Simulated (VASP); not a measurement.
**Dynamics of CsGdMnSe3 at finite temperature**

Wanted: temperature and structure of CsGdMnSe3 along a short trajectory. The start is a cell from a database of measured crystal structures.

Method: PBE, spin-polarised from a ferromagnetic start, 4f electrons in the core; plane waves and PAW (Gd_3, Cs_sv, Se, Mn), in VASP 6.6.1.

## (1) Set-up

The structure is orthorhombic, space group Cmcm (No. 63). Conventional cell: a = 4.236 Å, b = 15.761 Å, c = 11.138 Å, α = 90.00°, β = 90.00°, γ = 90.00°. Gd has 6 Se at 2.91 Å nearest. Nearest to Cs lie 8 Se at 3.61 to 3.89 Å. Se has 2 Mn at 2.59 Å and 2 Gd at 2.91 Å and 2 Cs at 3.61 Å nearest. Nearest to Se lie 1 Mn at 2.50 Å and 2 Gd at 2.91 Å and 3 Cs at 3.75 to 3.89 Å. Nearest to Mn lie 4 Se at 2.50 to 2.59 Å. Farther neighbours and most contacts between anions are not listed.

## (2) Relax the host

The later steps need the crystal at this functional's own lattice; a raised cutoff keeps the stress reliable while the cell changes.

The input, INCAR:

```
SYSTEM = CsGdMnSe3
PREC = Normal
ENCUT = 360
EDIFF = 1E-05
NELM = 120
ISMEAR = 0
SIGMA = 0.1
LREAL = Auto
ALGO = Normal
GGA = PE
NBANDS = 66
ISPIN = 2
MAGMOM = 0 0 0 0 0 0 0 0 0 0 4 4
LASPH = .TRUE.
LMAXMIX = 6
LORBIT = 11
LWAVE = .FALSE.
LCHARG = .FALSE.
KPAR = 4
IBRION = 2
NSW = 40
ISIF = 3
EDIFFG = -0.03
POTIM = 0.4
```

The input, POSCAR:

```
CsGdMnSe3
1.0
    2.1177500000     -7.8805000000      0.0000000000
    2.1177500000      7.8805000000      0.0000000000
    0.0000000000      0.0000000000     11.1380000000
Gd Cs Se Mn
2 2 6 2
Direct
    0.0000000000      0.0000000000      0.0000000000
    0.0000000000      0.0000000000      0.5000000000
    0.7399200000      0.2600800000      0.2500000000
    0.2600800000      0.7399200000      0.7500000000
    0.0541000000      0.9459000000      0.2500000000
    0.9459000000      0.0541000000      0.7500000000
    0.6199700000      0.3800300000      0.9443500000
    0.3800300000      0.6199700000      0.4443500000
    0.3800300000      0.6199700000      0.0556500000
    0.6199700000      0.3800300000      0.5556500000
    0.4599400000      0.5400600000      0.2500000000
    0.5400600000      0.4599400000      0.7500000000
```

The input, KPOINTS:

```
Automatic mesh
0
Gamma
4 4 2
0 0 0
```

The projector-augmented-wave data sets are Gd_3, Cs_sv, Se and Mn (PBE family, release 64).

Launch:

```console
> mpirun -np 4 vasp_std
```

Log:

```text
[banner, memory and clock lines left out]
running    4 mpi-ranks, on    1 nodes
 distrk:  each k-point on    1 cores,    4 groups
 distr:  one band on    1 cores,    1 groups

 POSCAR found type information on POSCAR GdCsSeMn
 POSCAR found :  4 types and      12 ions
 LDA part: xc-table for (Slater+PW92), standard interpolation
 POSCAR, INCAR and KPOINTS ok, starting setup
 FFT: planning ... GRIDC
 FFT: planning ... GRID_SOFT
 FFT: planning ... GRID
 WAVECAR not read
 entering main loop
       N       E                     dE             d eps       ncg     rms          rms(c)
DAV:   1     0.543634678705E+03    0.54363E+03   -0.26542E+04  3696   0.849E+02
DAV:   2    -0.245710661043E+01   -0.54609E+03   -0.50973E+03  3874   0.234E+02
DAV:   3    -0.666545580917E+02   -0.64197E+02   -0.61870E+02  4968   0.873E+01
DAV:   4    -0.703600153927E+02   -0.37055E+01   -0.36716E+01  5656   0.270E+01
DAV:   5    -0.704577523592E+02   -0.97737E-01   -0.97517E-01  5096   0.314E+00    0.377E+01
DAV:   6    -0.756405720891E+02   -0.51828E+01   -0.52760E+01  5468   0.553E+01    0.552E+01
DAV:   7    -0.657265266341E+02    0.99140E+01   -0.54968E+01  5504   0.745E+01    0.235E+01
DAV:   8    -0.674599074691E+02   -0.17334E+01   -0.75850E+00  5120   0.851E+00    0.127E+01
DAV:   9    -0.665166432686E+02    0.94326E+00   -0.91355E-01  5504   0.831E+00    0.671E+00
DAV:  10    -0.661514641294E+02    0.36518E+00   -0.49944E-01  5720   0.503E+00    0.446E+00
DAV:  11    -0.660010536270E+02    0.15041E+00   -0.18972E-01  5704   0.493E+00    0.238E+00
DAV:  12    -0.659440773446E+02    0.56976E-01   -0.12067E-01  5744   0.297E+00    0.113E+00
DAV:  13    -0.659313663731E+02    0.12711E-01   -0.21705E-02  5872   0.172E+00    0.497E-01
DAV:  14    -0.659298781974E+02    0.14882E-02   -0.17340E-02  5654   0.132E+00    0.170E-01
DAV:  15    -0.659309666761E+02   -0.10885E-02   -0.46281E-03  5680   0.325E-01    0.201E-01
DAV:  16    -0.659306649512E+02    0.30172E-03   -0.56805E-04  5340   0.298E-01    0.725E-02
DAV:  17    -0.659306154975E+02    0.49454E-04   -0.48854E-04  5376   0.167E-01    0.294E-02
DAV:  18    -0.659306234468E+02   -0.79493E-05   -0.56477E-05  4400   0.343E-02
   1 F= -.65930623E+02 E0= -.65930618E+02  d E =-.659306E+02  mag=     9.9997
 curvature:   0.00 expect dE= 0.000E+00 dE for cont linesearch  0.000E+00
 trial: gam= 0.00000 g(F)=  0.615E-02 g(S)=  0.253E-01 ort = 0.000E+00 (trialstep = 0.100E+01)
 search vector abs. value=  0.314E-01
 bond charge predicted
       N       E                     dE             d eps       ncg     rms          rms(c)
DAV:   1    -0.660253587538E+02   -0.94743E-01   -0.22026E+00  4958   0.772E+00    0.229E+00
DAV:   2    -0.659712528488E+02    0.54106E-01   -0.17856E-01  5254   0.472E+00    0.213E+00
DAV:   3    -0.659609236733E+02    0.10329E-01   -0.14684E-02  5532   0.152E+00    0.520E-01
DAV:   4    -0.659542365604E+02    0.66871E-02   -0.18092E-02  5458   0.871E-01    0.325E-01
DAV:   5    -0.659525923490E+02    0.16442E-02   -0.52040E-03  5488   0.704E-01    0.211E-01
DAV:   6    -0.659525282423E+02    0.64107E-04   -0.53333E-04  5810   0.151E-01    0.154E-01
DAV:   7    -0.659525137863E+02    0.14456E-04   -0.11344E-04  5528   0.936E-02    0.912E-02
DAV:   8    -0.659525137417E+02    0.44543E-07   -0.29282E-05  4404   0.367E-02
   2 F= -.65952514E+02 E0= -.65952511E+02  d E =-.218903E-01  mag=    10.0000
[... from here on, the cycles between the ionic steps are left out ...]
   3 F= -.65956418E+02 E0= -.65956417E+02  d E =-.257949E-01  mag=    10.0000
   4 F= -.65965555E+02 E0= -.65965553E+02  d E =-.913693E-02  mag=    10.0000
   5 F= -.65969421E+02 E0= -.65969416E+02  d E =-.130023E-01  mag=    10.0000
   6 F= -.65975585E+02 E0= -.65975579E+02  d E =-.616427E-02  mag=    10.0000
   7 F= -.65978670E+02 E0= -.65978664E+02  d E =-.924950E-02  mag=     9.9999
   8 F= -.65978661E+02 E0= -.65978654E+02  d E =-.924010E-02  mag=     9.9999
   9 F= -.65979708E+02 E0= -.65979702E+02  d E =-.104766E-02  mag=     9.9999
  10 F= -.65980544E+02 E0= -.65980538E+02  d E =-.188340E-02  mag=     9.9999
  11 F= -.65981486E+02 E0= -.65981481E+02  d E =-.942046E-03  mag=    10.0000
  12 F= -.65982385E+02 E0= -.65982381E+02  d E =-.184116E-02  mag=    10.0000
  13 F= -.65983248E+02 E0= -.65983244E+02  d E =-.863147E-03  mag=    10.0000
  14 F= -.65983431E+02 E0= -.65983426E+02  d E =-.104572E-02  mag=    10.0000
  15 F= -.65983887E+02 E0= -.65983882E+02  d E =-.150145E-02  mag=    10.0000
  16 F= -.65984406E+02 E0= -.65984402E+02  d E =-.519287E-03  mag=    10.0000
  17 F= -.65985124E+02 E0= -.65985121E+02  d E =-.123722E-02  mag=    10.0000
  18 F= -.65985141E+02 E0= -.65985138E+02  d E =-.125465E-02  mag=    10.0000
  19 F= -.65985074E+02 E0= -.65985071E+02  d E =-.118689E-02  mag=    10.0000
  20 F= -.65985372E+02 E0= -.65985369E+02  d E =-.298749E-03  mag=    10.0000
 ZBRENT: can't locate minimum, use default step
 trial-energy change:   -0.000299  1 .order   -0.000326   -0.000347   -0.000305
 step:   3.4656(harm=  7.2787)  dis= 0.00681  next Energy=   -65.986530 (dE=-0.146E-02)
 bond charge predicted
       N       E                     dE             d eps       ncg     rms          rms(c)
DAV:   1    -0.659825260624E+02    0.28536E-02   -0.35645E-01  3698   0.175E+00    0.485E-01
DAV:   2    -0.659852511621E+02   -0.27251E-02   -0.14511E-02  5064   0.514E-01    0.273E-01
DAV:   3    -0.659859481867E+02   -0.69702E-03   -0.89673E-04  5316   0.175E-01    0.872E-02
DAV:   4    -0.659858806842E+02    0.67503E-04   -0.99957E-05  4612   0.324E-02    0.547E-02
DAV:   5    -0.659858420003E+02    0.38684E-04   -0.73190E-05  5096   0.278E-02    0.281E-02
DAV:   6    -0.659858369380E+02    0.50623E-05   -0.15961E-05  2940   0.150E-02
  21 F= -.65985837E+02 E0= -.65985833E+02  d E =-.763261E-03  mag=    10.0000
 curvature:  -4.89 expect dE=-0.695E-03 dE for cont linesearch -0.867E-04
 trial: gam=-0.13244 g(F)=  0.927E-04 g(S)=  0.495E-04 ort = 0.121E-03 (trialstep = 0.139E+01)
 search vector abs. value=  0.125E-03
 reached required accuracy - stopping structural energy minimisation
```

Run time: 15 min. Hardware: 4 MPI ranks of Intel Xeon 6975P-C (Granite Rapids), shared host; peak memory 2.1 GiB; 57 min of CPU time.

The logs omit lines about the potential files and the build; timing stands in the text.

Parts of OUTCAR (step 2):

```text
ion  position               nearest neighbor table
   1  0.000  0.000  0.000-   7 2.91   9 2.91   7 2.91   9 2.91   5 2.91   6 2.91
   2  0.000  0.000  0.500-  10 2.91   8 2.91  10 2.91   8 2.91   5 2.91   6 2.91
   3  0.740  0.260  0.250-
   4  0.260  0.740  0.750-
   5  0.054  0.946  0.250-  11 2.59  11 2.59   2 2.91   1 2.91
   6  0.946  0.054  0.750-  12 2.59  12 2.59   2 2.91   1 2.91
   7  0.620  0.380  0.944-  12 2.50   1 2.91   1 2.91
   8  0.380  0.620  0.444-  11 2.50   2 2.91   2 2.91
   9  0.380  0.620  0.056-  11 2.50   1 2.91   1 2.91
  10  0.620  0.380  0.556-  12 2.50   2 2.91   2 2.91
  11  0.460  0.540  0.250-   8 2.50   9 2.50   5 2.59   5 2.59
  12  0.540  0.460  0.750-   7 2.50  10 2.50   6 2.59   6 2.59

  LATTYP: Found a base centered orthorhombic cell.
 ALAT       =     4.2355000000
 B/A-ratio  =     3.7211663322
 C/A-ratio  =     2.6296777240

 Subroutine GETGRP returns: Found  8 space group operations
 (whereof  4 operations were pure point group operations)

The static configuration has the point symmetry C_2h.
 The point group associated with its full space group is D_2h.

 Found     14 irreducible k-points:

   k-points           NKPTS =     14   k-points in BZ     NKDIM =     14   number of bands    NBANDS=     66

   dimension x,y,z NGX =    40 NGY =   40 NGZ =   54
   dimension x,y,z NGXF=    80 NGYF=   80 NGZF=  108

   ENCUT  =  360.0 eV  26.46 Ry    5.14 a.u.  12.62 12.62 17.23*2*pi/ulx,y,z

   NELECT =      86.0000    total number of electrons

 k-points in reciprocal lattice and weights: Automatic mesh
   0.00000000  0.00000000  0.00000000       0.031
   0.25000000  0.00000000  0.00000000       0.125
   0.50000000  0.00000000  0.00000000       0.062
   0.25000000  0.25000000  0.00000000       0.062
   0.50000000  0.25000000  0.00000000       0.125
  -0.25000000  0.25000000  0.00000000       0.062
   0.50000000  0.50000000  0.00000000       0.031
   0.00000000  0.00000000  0.50000000       0.031
   0.25000000  0.00000000  0.50000000       0.125
[...]
-0.25000000  0.25000000  0.50000000       0.062
   0.50000000  0.50000000  0.50000000       0.031

 average (electrostatic) potential at core
       1 -37.8568       2 -37.8568       3 -49.3092       4 -49.3092       5 -55.7906
       6 -55.7906       7 -55.3185       8 -55.3185       9 -55.3185      10 -55.3185
      11 -47.7359      12 -47.7359

 E-fermi :   2.2451

 spin component 1
 k-point     1 :       0.0000    0.0000    0.0000
  band No.  band energies     occupation
    ...
     44       1.3847      1.00000
     45       1.4469      1.00000
     46       1.8106      1.00000
     47       1.8611      1.00000
     48       2.0033      0.99969
     49       3.8475      0.00000
     50       4.0643      0.00000
     51       4.1137      0.00000
     52       4.6725      0.00000
     53       4.9941      0.00000
    ...

 k-point     2 :       0.2500    0.0000    0.0000
  band No.  band energies     occupation
    ...
     44       1.0073      1.00000
     45       1.2390      1.00000
     46       1.2952      1.00000
     47       1.4700      1.00000
     48       1.6017      1.00000
     49       4.6200      0.00000
     50       4.6331      0.00000
     51       4.6768      0.00000
     52       4.8107      0.00000
     53       5.0228      0.00000
    ...

 k-point     3 :       0.5000    0.0000    0.0000
  band No.  band energies     occupation
    ...
     44       0.8912      1.00000
     45       1.0053      1.00000
     46       1.2002      1.00000
     47       1.3964      1.00000
     48       1.5281      1.00000
     49       4.0828      0.00000
     50       4.4036      0.00000
     51       4.7564      0.00000
     52       5.0427      0.00000
     53       5.6041      0.00000
    ...

 k-point     4 :       0.2500    0.2500    0.0000
  band No.  band energies     occupation
    ...
     44       0.9113      1.00000
     45       1.0066      1.00000
     46       1.2051      1.00000
     47       1.3742      1.00000
     48       1.5270      1.00000
     49       4.0808      0.00000
     50       4.4022      0.00000
     51       4.7548      0.00000
     52       5.0590      0.00000
     53       5.6296      0.00000
    ...

 k-point     5 :       0.5000    0.2500    0.0000
  band No.  band energies     occupation
    ...
     44       1.0314      1.00000
     45       1.2913      1.00000
     46       1.4008      1.00000
     47       1.4639      1.00000
     48       1.5803      1.00000
     49       4.5770      0.00000
     50       4.6304      0.00000
     51       4.6416      0.00000
     52       4.8007      0.00000
     53       5.0312      0.00000
    ...

 k-point     6 :      -0.2500    0.2500    0.0000
  band No.  band energies     occupation
    ...
     44       1.3571      1.00000
     45       1.5032      1.00000
     46       1.5855      1.00000
     47       1.8356      1.00000
     48       1.9751      0.99993
     49       3.7888      0.00000
     50       4.0387      0.00000
     51       4.4812      0.00000
     52       4.6722      0.00000
     53       4.9574      0.00000
    ...

  Total       -0.0668920      0.0137149     -0.1035040      0.0000000      0.0000000      0.0000000
  in kB       -0.2775144      0.0568991     -0.4294067      0.0000000      0.0000000      0.0000000
  external PRESSURE =      -0.2166740 kB  Pullay stress =       0.0000000 kB

  energy-cutoff  :      360.00
  volume of cell :      386.19
      direct lattice vectors                 reciprocal lattice vectors
     2.132672391 -8.110379436 -0.000000000     0.234447636 -0.061649397  0.000000000
     2.132672391  8.110379436  0.000000000     0.234447636  0.061649397 -0.000000000
     0.000000000  0.000000000 11.163586279     0.000000000 -0.000000000  0.089576949

 POSITION                                       TOTAL-FORCE (eV/Angst)
 -----------------------------------------------------------------------------------
      0.00000     -0.00000      0.00000         0.000000      0.000000     -0.000000
      0.00000     -0.00000      5.58179         0.000000      0.000000     -0.000000
      2.13267     -3.92128      2.79090         0.000000     -0.020766     -0.000000
      2.13267      3.92128      8.37269         0.000000      0.020766      0.000000
      2.13267      7.21024      2.79090         0.000000      0.024409      0.000000
      2.13267     -7.21024      8.37269         0.000000     -0.024409     -0.000000
      2.13267     -1.87907     10.48802         0.000000     -0.002753     -0.007967
      2.13267      1.87907      4.90623         0.000000      0.002753     -0.007967
      2.13267      1.87907      0.67556         0.000000      0.002753      0.007967
      2.13267     -1.87907      6.25736         0.000000     -0.002753      0.007967
      2.13267      0.57829      2.79090         0.000000      0.005640      0.000000
      2.13267     -0.57829      8.37269         0.000000     -0.005640     -0.000000
 -----------------------------------------------------------------------------------
    total drift:                               -0.000000      0.000000      0.000000

  FREE ENERGIE OF THE ION-ELECTRON SYSTEM (eV)
  ---------------------------------------------------
  free  energy   TOTEN  =       -65.9858369380 eV

  energy  without entropy=      -65.9858290618  energy(sigma->0) =      -65.98583300

 reached required accuracy - stopping structural energy minimisation

 total charge
# of ion       s       p       d       tot
------------------------------------------
    1        0.227   6.397   1.002   7.627
    2        0.227   6.397   1.002   7.627
    3        1.844   4.707   0.030   6.581
    4        1.844   4.707   0.030   6.581
    5        1.439   2.442   0.020   3.901
    6        1.439   2.442   0.020   3.901
    7        1.443   2.428   0.016   3.887
    8        1.443   2.428   0.016   3.887
    9        1.443   2.428   0.016   3.887
   10        1.443   2.428   0.016   3.887
   11        0.270   0.268   4.912   5.449
   12        0.270   0.268   4.912   5.449
--------------------------------------------------
tot         13.332  37.337  11.993  62.662

 magnetization (x)
# of ion       s       p       d       tot
------------------------------------------
    1        0.002   0.004   0.069   0.075
    2        0.002   0.004   0.069   0.075
    3        0.001   0.002   0.002   0.005
    4        0.001   0.002   0.002   0.005
    5        0.005   0.053   0.009   0.066
    6        0.005   0.053   0.009   0.066
    7        0.002   0.048   0.004   0.055
    8        0.002   0.048   0.004   0.055
    9        0.002   0.048   0.004   0.055
   10        0.002   0.048   0.004   0.055
   11        0.040   0.053   4.034   4.127
   12        0.040   0.053   4.034   4.127
--------------------------------------------------
tot          0.103   0.415   8.246   8.764

[... 6 further parts left out ...]
```

The data set Gd_3 holds the 4f electrons frozen in the core, so no f bands or f moments appear. The magnetic state follows from one typed start and may not be the lowest. The gap is read on the k-mesh alone, so it is an upper bound where the band edges lie off the mesh. The data set Mn keeps the semicore shell frozen, which is cheaper and a little less accurate. The run keeps the 8 symmetry operations of its start, so it cannot find a distortion of lower symmetry.

The steps of the relaxation:

| step | energy less that of the first step (eV) | largest force (eV/Å) | pressure (GPa) | volume (Å³) |
| --- | --- | --- | --- | --- |
| 1 | 0.0000 | 0.1860 | 0.58 | 371.76 |
| 2 | -0.0219 | 0.1878 | 0.12 | 376.62 |
| 3 | -0.0258 | 0.2101 | -0.15 | 379.77 |
| 4 | -0.0349 | 0.1348 | -0.04 | 379.89 |
| 5 | -0.0388 | 0.1256 | 0.21 | 380.06 |
| 6 | -0.0450 | 0.0981 | 0.11 | 382.20 |
| 7 | -0.0480 | 0.0672 | 0.00 | 384.98 |
| 8 | -0.0480 | 0.0707 | -0.02 | 385.43 |
| 9 | -0.0491 | 0.0559 | -0.02 | 385.17 |
| 10 | -0.0499 | 0.0309 | 0.02 | 384.61 |
| 11 | -0.0509 | 0.0394 | 0.01 | 384.60 |
| 12 | -0.0518 | 0.0433 | -0.01 | 384.58 |
| 13 | -0.0526 | 0.0336 | 0.05 | 384.33 |
| 14 | -0.0528 | 0.0410 | 0.18 | 383.59 |
| 15 | -0.0533 | 0.0253 | 0.11 | 383.93 |
| 16 | -0.0538 | 0.0262 | 0.09 | 384.25 |
| 17 | -0.0545 | 0.0356 | 0.01 | 385.21 |
| 18 | -0.0545 | 0.0451 | 0.02 | 385.43 |
| 19 | -0.0545 | 0.0457 | 0.00 | 385.67 |
| 20 | -0.0547 | 0.0399 | 0.00 | 385.80 |
| 21 | -0.0552 | 0.0244 | -0.02 | 386.19 |

| conventional cell, symmetrised | before | after | change |
| --- | --- | --- | --- |
| a (Å) | 4.236 | 4.265 | +0.7 % |
| b (Å) | 15.761 | 16.221 | +2.9 % |
| c (Å) | 11.138 | 11.164 | +0.2 % |
| volume (Å³/atom) | 30.98 | 32.18 | +3.9 % |

The atoms that moved most (Å, as changes of fractional coordinates times the final cell):

| atom | dx | dy | dz | length |
| --- | --- | --- | --- | --- |
| Se7 | 0.000 | 0.067 | -0.054 | 0.086 |
| Se10 | 0.000 | 0.067 | 0.054 | 0.086 |
| Se8 | 0.000 | -0.067 | -0.054 | 0.086 |
| Se9 | 0.000 | -0.067 | 0.054 | 0.086 |
| Mn12 | 0.000 | 0.072 | 0.000 | 0.072 |
| Mn11 | 0.000 | -0.072 | 0.000 | 0.072 |
| Cs3 | 0.000 | -0.030 | 0.000 | 0.030 |
| Cs4 | 0.000 | 0.030 | 0.000 | 0.030 |

Final coordinates:

```xyz
12
Lattice="2.1327 -8.1104 0.0000 2.1327 8.1104 0.0000 0.0000 0.0000 11.1636" Properties=species:S:1:pos:R:3 pbc="T T T"
Gd    0.0000    0.0000    0.0000
Gd    0.0000    0.0000    5.5818
Cs    2.1327   -3.9213    2.7909
Cs    2.1327    3.9213    8.3727
Se    2.1327    7.2102    2.7909
Se    2.1327   -7.2102    8.3727
Se    2.1327   -1.8791   10.4880
Se    2.1327    1.8791    4.9062
Se    2.1327    1.8791    0.6756
Se    2.1327   -1.8791    6.2574
Mn    2.1327    0.5783    2.7909
Mn    2.1327   -0.5783    8.3727
```

Numbers from this step:

```
electronic cycles                                 : 144
electrons                                         : 86
free energy (TOTEN)                               : -65.9858 eV
Fermi energy                                      : 2.245 eV
moment of the cell, from the last line of the log : 10 μB
labelled metallic, from the levels on this mesh   : no
gap on the k-mesh                                 : 0.5006 eV
least direct gap on the k-mesh                    : 0.9567 eV
```

Spin moment in the PAW sphere by atom:

| atom | spin moment in the PAW sphere (μB) |
| --- | --- |
| Gd1 | 0.07 |
| Gd2 | 0.07 |
| Cs3 | 0.01 |
| Cs4 | 0.01 |
| Se5 | 0.07 |
| Se6 | 0.07 |
| Se7 | 0.06 |
| Se8 | 0.06 |
| Se9 | 0.06 |
| Se10 | 0.06 |
| Mn11 | 4.13 |
| Mn12 | 4.13 |

The run ended after 21 ionic steps, 0.055 eV below its first step, once forces and stress met EDIFFG = -0.03.

[end of part 1 of 3]

[Lines on the potential files, build, host, timing and source positions are cut from VASP's logs without a mark.]

[Logs are printed without paths, hosts, clocks, repeated set-up lines and the standing remarks that a program may print on its own settings, such as how far it seeks lower states.]

[Hosts, paths, dates, database ids (printed as entryN), source tags and the programs' standing remarks are cut or masked in the printed files.]

[Runs that stopped without an error message from VASP are left out.]
